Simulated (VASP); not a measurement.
The system is SiTe2.

```
Te Si
1.0
     3.80047    0.00000    0.00000
    -1.90024    3.29130    0.00000
     0.00000    0.00000    7.07909
Te Si
2 1
Direct
  0.66667 0.33333 0.22659
  0.33333 0.66667 0.77341
  0.00000 0.00000 0.00000
```

The cell comes from a database or a generator and needn't be the stable form of this composition.

```yaml
Program: VASP 6.6.1
Task: relaxation of cell and atoms
Functional: PBEsol
Potentials_or_basis: VASP PAW PBE potentials, release 64 (Te, Si)
Cutoff: 600 eV
k_mesh: 8 × 8 × 4
Occupations: fermi-dirac, width 0.05 eV
Spin: no spin polarisation
```

At the start: pressure -1.4 GPa; volume 29.52 Å³/atom.

Task: Where does the relaxation end?

Result: Over 16 steps the energy falls by 10.3 meV/atom and the volume is 27.31 Å³/atom (-7.5 %); space group P-3m1 (No. 164, to 0.05 Å).

Step by step:
```csv
step,energy change (eV),largest force (eV/Å),pressure (GPa),volume (Å³)
1,0.0000,0.1122,-1.42,88.55
2,-0.0197,0.2219,0.63,85.24
3,-0.0203,0.2052,0.31,85.70
4,-0.0228,0.0140,-0.14,85.93
5,-0.0229,0.0440,-0.07,85.90
6,-0.0234,0.0429,-0.08,85.77
7,-0.0248,0.0396,-0.11,85.40
8,-0.0273,0.0340,-0.15,84.65
9,-0.0302,0.0268,-0.18,83.15
10,-0.0304,0.0246,-0.17,82.50
11,-0.0308,0.0175,0.06,81.88
12,-0.0308,0.0176,0.07,81.89
13,-0.0309,0.0129,-0.05,81.99
14,-0.0309,0.0034,-0.02,81.95
15,-0.0309,0.0037,-0.02,81.96
16,-0.0309,0.0037,0.01,81.93
```

Final structure:
```
Te Si
1.0
     3.73921    0.00000    0.00000
    -1.86960    3.23825    0.00000
     0.00000    0.00000    6.76613
Te Si
2 1
Direct
  0.66667 0.33333 0.24057
  0.33333 0.66667 0.75943
  0.00000 0.00000 0.00000
```

Caveat: the PAW data sets were made with another functional, which shifts forces and pressure a little; this functional lacks dispersion, which binds the layers, so the pressure and a relaxed spacing across them are unreliable.

The PBEsol cell relaxation behind this (3 atoms in its input) took 4.9 min of wall time on one MPI rank of Intel Xeon Platinum 8259CL (Skylake/Cascade Lake). Command: `mpirun -np 1 vasp_std > vasp.out`. The host was shared with other jobs, which can slow a run.
